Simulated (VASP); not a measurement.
# Lattice vibrations of Zn2Re

Aim: the phonon dispersion and thermal properties of Zn2Re. The cell is invented: other elements were put on sites of a known structure type. It may not be a known or stable phase.

Method: LDA; plane waves and PAW (Zn, Re); invented cell, in VASP 6.6.1.

## (1) The structure

It takes space group Fm-3m (No. 225, cubic). Conventional cell: a = 5.536 Å, b = 5.536 Å, c = 5.536 Å, α = 90.00°, β = 90.00°, γ = 90.00°. Zn has 4 Re at 2.40 Å nearest. Re has 8 Zn at 2.40 Å nearest. Farther neighbours are not listed.

Structure file:

```
Zn Re
1.0
     0.00000    2.76780    2.76780
     2.76780    0.00000    2.76780
     2.76780    2.76780    0.00000
Zn Re
2 1
Direct
  0.25000 0.25000 0.25000
  0.75000 0.75000 0.75000
  0.00000 0.00000 0.00000
```

## (2) Relax the host

First cell and atoms are relaxed at a raised cutoff, so that later runs start from this functional's own cell.

INCAR reads:

```
SYSTEM = Zn2Re
PREC = Accurate
ENCUT = 360
EDIFF = 1E-06
NELM = 120
ISMEAR = 0
SIGMA = 0.05
LREAL = .FALSE.
ALGO = Normal
GGA = CA
NBANDS = 21
LORBIT = 11
LWAVE = .FALSE.
LCHARG = .FALSE.
KPAR = 4
IBRION = 2
NSW = 40
ISIF = 3
EDIFFG = -0.02
POTIM = 0.4
```

POSCAR reads:

```
Zn2Re
1.0
    0.0000000000      2.7677996300      2.7677996300
    2.7677996300      0.0000000000      2.7677996300
    2.7677996300      2.7677996300      0.0000000000
Zn Re
2 1
Direct
    0.2500000000      0.2500000000      0.2500000000
    0.7500000000      0.7500000000      0.7500000000
    0.0000000000      0.0000000000      0.0000000000
```

KPOINTS reads:

```
Automatic mesh
0
Gamma
6 6 6
0 0 0
```

The projector-augmented-wave data sets are Zn and Re (LDA family, release 64).

Started as:

```sh
mpirun -np 4 vasp_std
```

Then come: tight relaxation; force constants in the supercell.

Before running: what should come out for the highest frequency?

The spectrum reaches 227 cm⁻¹, and its lowest point lies at -63 cm⁻¹. Imaginary modes (printed as negative) make the structure unstable in the harmonic picture at these settings. Where their wave vectors fit the supercell they are computed directly; elsewhere they may come from the interpolation. Frequencies between the wave vectors that fit the supercell are interpolated.

| Property | Result |
| --- | --- |
| highest frequency | 227 cm⁻¹ |
| lowest frequency | -63.3 cm⁻¹ |

Wall times of the underlying runs (VASP, LDA, Zn2Re), all on 4 MPI ranks of Intel Xeon Platinum 8488C (Sapphire Rapids), shared host:

| run | atoms | k-mesh | cutoff | wall time |
| --- | --- | --- | --- | --- |
| cell relaxation | 3 | 6×6×6 | 360 eV | 8 s |
| cell relaxation | 3 | 10×10×10 | 350 eV | 19 s |
| finite displacements | 24 | 5×5×5 | 350 eV | 42 min |

[Lines on the potential files, build, host, timing and source positions are cut from VASP's logs without a mark.]

[Logs are printed without paths, hosts, clocks, repeated set-up lines and the standing remarks that a program may print on its own settings, such as how far it seeks lower states.]

[Hosts, paths, dates, database ids (printed as entryN), source tags and the programs' standing remarks are cut or masked in the printed files.]

[Runs that stopped without an error message from VASP are left out.]
